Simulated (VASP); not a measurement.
# BeCo in VASP: work function with PBE

Aim: the work function of BeCo with PBE.

Program: VASP 6.6.1. These are calculated values, not measurements. Logs are shortened: lines on timing, memory, paths and dates and some standing lists are left out, and cuts for length are marked.

## Step 1: The cell of the first run

The cell holds a slab with vacuum, 12 atoms: a = 2.606 Å, b = 3.685 Å, c = 24.214 Å, α = 90.00°, β = 90.00°, γ = 90.00°.

## Step 2: Work function, PBE, collinear spin, ferromagnetic start (the (1 1 0) slab of BeCo, cut from the database cell, not relaxed)

INCAR reads:

```
SYSTEM = BeCo
PREC = Accurate
ENCUT = 520
EDIFF = 1E-7
ISMEAR = 0
SIGMA = 0.05
LREAL = .False.
LASPH = .True.
NELM = 100
ALGO = Fast
ISIF = 2
LWAVE = .False.
LCHARG = .True.
ISPIN = 2
MAGMOM = 0 0 0 0 0 0 2 2 2 2 2 2
LORBIT = 11
LMAXMIX = 4
LDIPOL = .True.
IDIPOL = 3
DIPOL = 0.5 0.5 0.500
GGA = PE
LELF = .True.
LVHAR = .True.
LVACPOTAV = .True.
```

KPOINTS reads:

```
Automatic mesh
0
Gamma
  10 7 1
  0 0 0
```

POSCAR reads:

```
BeCo
1.0
    2.6060000000      0.0000000000      0.0000000000
    0.0000000000      3.6854405435      0.0000000000
    0.0000000000      0.0000000000     24.2136013589
Be Co
6 6
Direct
    0.0000000000      0.5000000000      0.3097432674
    0.0000000000      0.0000000000      0.3858459604
    0.0000000000      0.5000000000      0.4619486535
    0.0000000000      0.0000000000      0.5380513465
    0.0000000000      0.5000000000      0.6141540396
    0.0000000000      0.0000000000      0.6902567326
    0.5000000000      0.0000000000      0.3097432674
    0.5000000000      0.5000000000      0.3858459604
    0.5000000000      0.0000000000      0.4619486535
    0.5000000000      0.5000000000      0.5380513465
    0.5000000000      0.0000000000      0.6141540396
    0.5000000000      0.5000000000      0.6902567326
```

Potentials or basis: VASP PAW PBE potentials, release 64 (Be, Co).

On the command line:

```console
> cat potpaw_PBE.64/Be/POTCAR potpaw_PBE.64/Co/POTCAR > POTCAR
> mpirun -np 1 vasp_std > vasp.out
```

OUTCAR:

```text
SYSTEM = BeCo
   PREC = Accurate
   ENCUT = 520
   EDIFF = 1E-7
   ISMEAR = 0
   LREAL = .False.
   LASPH = .True.
   NELM = 100
   ISIF = 2
   ISPIN = 2
   LORBIT = 11
   GGA = PE

 ion  position               nearest neighbor table
   1  0.000  0.500  0.310-   8 2.26   8 2.26   7 2.26   7 2.26   7 2.26   7 2.26
   2  0.000  0.000  0.386-   7 2.26   7 2.26   8 2.26   8 2.26   8 2.26   8 2.26   9 2.26   9 2.26

   3  0.000  0.500  0.462-  10 2.26  10 2.26   9 2.26   9 2.26   9 2.26   9 2.26   8 2.26   8 2.26

   4  0.000  0.000  0.538-   9 2.26   9 2.26  10 2.26  10 2.26  10 2.26  10 2.26  11 2.26  11 2.26

   5  0.000  0.500  0.614-  12 2.26  12 2.26  11 2.26  11 2.26  11 2.26  11 2.26  10 2.26  10 2.26

   6  0.000  0.000  0.690-  11 2.26  11 2.26  12 2.26  12 2.26  12 2.26  12 2.26
   7  0.500  0.000  0.310-   2 2.26   2 2.26   1 2.26   1 2.26   1 2.26   1 2.26   8 2.61   8 2.61

   8  0.500  0.500  0.386-   1 2.26   1 2.26   2 2.26   2 2.26   2 2.26   2 2.26   3 2.26   3 2.26
                             7 2.61   7 2.61   9 2.61   9 2.61
   9  0.500  0.000  0.462-   4 2.26   4 2.26   3 2.26   3 2.26   3 2.26   3 2.26   2 2.26   2 2.26
                            10 2.61  10 2.61   8 2.61   8 2.61
  10  0.500  0.500  0.538-   3 2.26   3 2.26   4 2.26   4 2.26   4 2.26   4 2.26   5 2.26   5 2.26
                             9 2.61   9 2.61  11 2.61  11 2.61
  11  0.500  0.000  0.614-   6 2.26   6 2.26   5 2.26   5 2.26   5 2.26   5 2.26   4 2.26   4 2.26
                            12 2.61  12 2.61  10 2.61  10 2.61
  12  0.500  0.500  0.690-   5 2.26   5 2.26   6 2.26   6 2.26   6 2.26   6 2.26  11 2.61  11 2.61

  LATTYP: Found a simple orthorhombic cell.
 ALAT       =     2.6060000000
 B/A-ratio  =     1.4142135624
 C/A-ratio  =     9.2914817187

  Lattice vectors:

 A1 = (   2.6060000000,   0.0000000000,   0.0000000000)
 A2 = (   0.0000000000,   3.6854405435,   0.0000000000)
 A3 = (   0.0000000000,   0.0000000000,  24.2136013589)

Analysis of symmetry for initial positions (statically):
=====================================================================
 Subroutine PRICEL returns:
 Original cell was already a primitive cell.

 Routine SETGRP: Setting up the symmetry group for a
 simple orthorhombic supercell.

 Subroutine GETGRP returns: Found  8 space group operations
 (whereof  4 operations were pure point group operations)
 out of a pool of  8 trial point group operations.

The static configuration has the point symmetry C_2v.
 The point group associated with its full space group is D_2h.

Analysis of symmetry for dynamics (positions and initial velocities):
=====================================================================
[... 1360 lines left out ...]
     44       6.9356      0.00000
     45       7.2887      0.00000
 Fermi energy:         1.4394794553

 spin component 2

 k-point     1 :       0.0000    0.0000    0.0000
  band No.  band energies     occupation
      1      -7.8347      1.00000
      2      -7.1974      1.00000
      3      -6.0737      1.00000
      4      -4.6460      1.00000
      5      -3.2157      1.00000
      6      -2.5985      1.00000
[... 1141 lines left out ...]
     44       6.9594      0.00000
     45       7.5737      0.00000
 [bands above 45 left out]

------------------------ aborting loop because EDIFF is reached ----------------------------------------

  FORCE on cell =-STRESS in cart. coord.  units (eV):
  Direction    XX          YY          ZZ          XY          YZ          ZX
  --------------------------------------------------------------------------------------
  -------------------------------------------------------------------------------------
  Total       -5.2955532     -4.0844778     -3.0312528      0.0000000      0.0000000      0.0000000
  in kB      -36.4836861    -28.1399882    -20.8838001      0.0000000      0.0000000      0.0000000
  external PRESSURE =     -28.5024915 kB  Pullay stress =       0.0000000 kB

 VOLUME and BASIS-vectors are now :
 -----------------------------------------------------------------------------
  energy-cutoff  :      520.00
  volume of cell :      232.55
      direct lattice vectors                 reciprocal lattice vectors
     2.606000000  0.000000000  0.000000000     0.383729854  0.000000000  0.000000000
     0.000000000  3.685440543  0.000000000     0.000000000  0.271337982  0.000000000
     0.000000000  0.000000000 24.213601359     0.000000000  0.000000000  0.041299102

 POSITION                                       TOTAL-FORCE (eV/Angst)
 -----------------------------------------------------------------------------------
      0.00000      1.84272      7.50000         0.000000      0.000000      0.259076
      0.00000      0.00000      9.34272         0.000000      0.000000      0.142429
      0.00000      1.84272     11.18544         0.000000      0.000000     -0.006624
      0.00000      0.00000     13.02816         0.000000      0.000000      0.006624
      0.00000      1.84272     14.87088         0.000000      0.000000     -0.142429
      0.00000      0.00000     16.71360         0.000000      0.000000     -0.259076
      1.30300      0.00000      7.50000         0.000000      0.000000      0.188420
      1.30300      1.84272      9.34272         0.000000      0.000000     -0.328820
      1.30300      0.00000     11.18544         0.000000      0.000000     -0.028340
      1.30300      1.84272     13.02816         0.000000      0.000000      0.028340
      1.30300      0.00000     14.87088         0.000000      0.000000      0.328820
      1.30300      1.84272     16.71360         0.000000      0.000000     -0.188420
 -----------------------------------------------------------------------------------
    total drift:                               -0.000000      0.000000      0.000000

  FREE ENERGIE OF THE ION-ELECTRON SYSTEM (eV)
  ---------------------------------------------------
  free  energy   TOTEN  =       -65.1548125046 eV

  energy  without entropy=      -65.1396399381  energy(sigma->0) =      -65.14722622

 vacuum level on the upper side and lower side of the slab         6.394         6.394

 total charge

# of ion       s       p       d       tot
------------------------------------------
    1        0.459   0.605   0.000   1.063
    2        0.452   0.710   0.000   1.162
    3        0.454   0.713   0.000   1.167
    4        0.454   0.713   0.000   1.167
    5        0.452   0.710   0.000   1.162
    6        0.459   0.605   0.000   1.063
    7        0.457   0.420   7.367   8.244
    8        0.472   0.556   7.417   8.445
    9        0.473   0.557   7.422   8.453
   10        0.473   0.557   7.422   8.453
   11        0.472   0.556   7.417   8.445
   12        0.457   0.420   7.367   8.244
--------------------------------------------------
tot          5.532   7.122  44.412  57.066

 magnetization (x)

# of ion       s       p       d       tot
------------------------------------------
    1       -0.011  -0.033   0.000  -0.044
    2       -0.008  -0.024   0.000  -0.032
    3       -0.004  -0.011   0.000  -0.015
    4       -0.004  -0.011   0.000  -0.015
    5       -0.008  -0.024   0.000  -0.032
    6       -0.011  -0.033   0.000  -0.044
    7        0.002  -0.006   0.915   0.912
    8        0.001  -0.007   0.451   0.445
    9       -0.002   0.001   0.156   0.156
   10       -0.002   0.001   0.156   0.156
   11        0.001  -0.007   0.451   0.445
   12        0.002  -0.006   0.915   0.912
--------------------------------------------------
tot         -0.041  -0.160   3.045   2.844
```

stdout:

```text
POSCAR found type information on POSCAR BeCo
 POSCAR found :  2 types and      12 ions
 scaLAPACK will be used
 LDA part: xc-table for (Slater+PW92), standard interpolation
 POSCAR, INCAR and KPOINTS ok, starting setup
 FFT: planning ... GRIDC
 FFT: planning ... GRID_SOFT
 FFT: planning ... GRID
 WAVECAR not read
 entering main loop
WARNING in EDDRMM: call to ZHEGV failed, returncode =   8  4     45
WARNING in EDDRMM: call to ZHEGV failed, returncode =   8  4     42
 -----------------------------------------------------------------------------
|                                                                             |
|           W    W    AA    RRRRR   N    N  II  N    N   GGGG   !!!           |
|           W    W   A  A   R    R  NN   N  II  NN   N  G    G  !!!           |
|           W    W  A    A  R    R  N N  N  II  N N  N  G       !!!           |
|           W WW W  AAAAAA  RRRRR   N  N N  II  N  N N  G  GGG   !            |
|           WW  WW  A    A  R   R   N   NN  II  N   NN  G    G                |
|           W    W  A    A  R    R  N    N  II  N    N   GGGG   !!!           |
|                                                                             |
|     Did not find any points to average over, which means that no vacuum     |
|     field-free region was found. Please increase the size of  your cell     |
|     in the dimension of the dipole correction to obtain accurate            |
|     workfunction values.                                                    |
|                                                                             |
 -----------------------------------------------------------------------------
```

Run time: 26 min. Hardware: 1 thread of Intel Xeon Platinum 8488C (Sapphire Rapids), shared host; peak memory 0.62 GiB.

Results:

```
Free energy                                           : -65.1548 eV
Largest force                                         : 0.329 eV/Å
Band gap on the k mesh                                : none (metal or under the smearing width)
Net moment                                            : 2.77 μB per cell
Site moments                                          : Be -0.04, -0.03, -0.01; Co +0.91, +0.45, +0.16 μB
Valence electrons inside the program's atomic spheres : Be 1.06, 1.16, 1.17; Co 8.24, 8.45
Work function of the upper face                       : 4.95 eV
Work function of the lower face                       : 4.95 eV
```

Forces in eV/Å, atoms in the order of the input:
```
Be   0.000  0.000  0.259
Be   0.000  0.000  0.142
Be   0.000  0.000 -0.007
Be   0.000  0.000  0.007
Be   0.000  0.000 -0.142
Be   0.000  0.000 -0.259
Co   0.000  0.000  0.188
Co   0.000  0.000 -0.329
Co   0.000  0.000 -0.028
Co   0.000  0.000  0.028
Co   0.000  0.000  0.329
Co   0.000  0.000 -0.188
```

Levels at points of the mesh, in eV from the Fermi level:
Spin up:
```csv
k point,band 30,band 31,band 32,band 33,band 34,band 35,band 36,band 37,band 38,band 39
"(0.00, 0.00, 0.00)",-0.74,-0.64,-0.60,-0.44,-0.34,-0.31,-0.28,-0.19,-0.16,1.27
"(0.50, 0.00, 0.00)",-0.12,0.00,0.31,0.43,1.14,1.16,1.20,1.43,1.78,2.68
```
Spin down:
```tsv
k point	band 27	band 28	band 29	band 30	band 31	band 32	band 33	band 34	band 35	band 36
(0.00, 0.00, 0.00)	-0.39	-0.22	-0.20	-0.14	-0.02	0.06	0.15	0.17	0.18	0.23
(0.50, 0.00, 0.00)	0.06	0.18	0.18	0.31	0.47	0.69	0.75	1.33	1.49	1.60
```
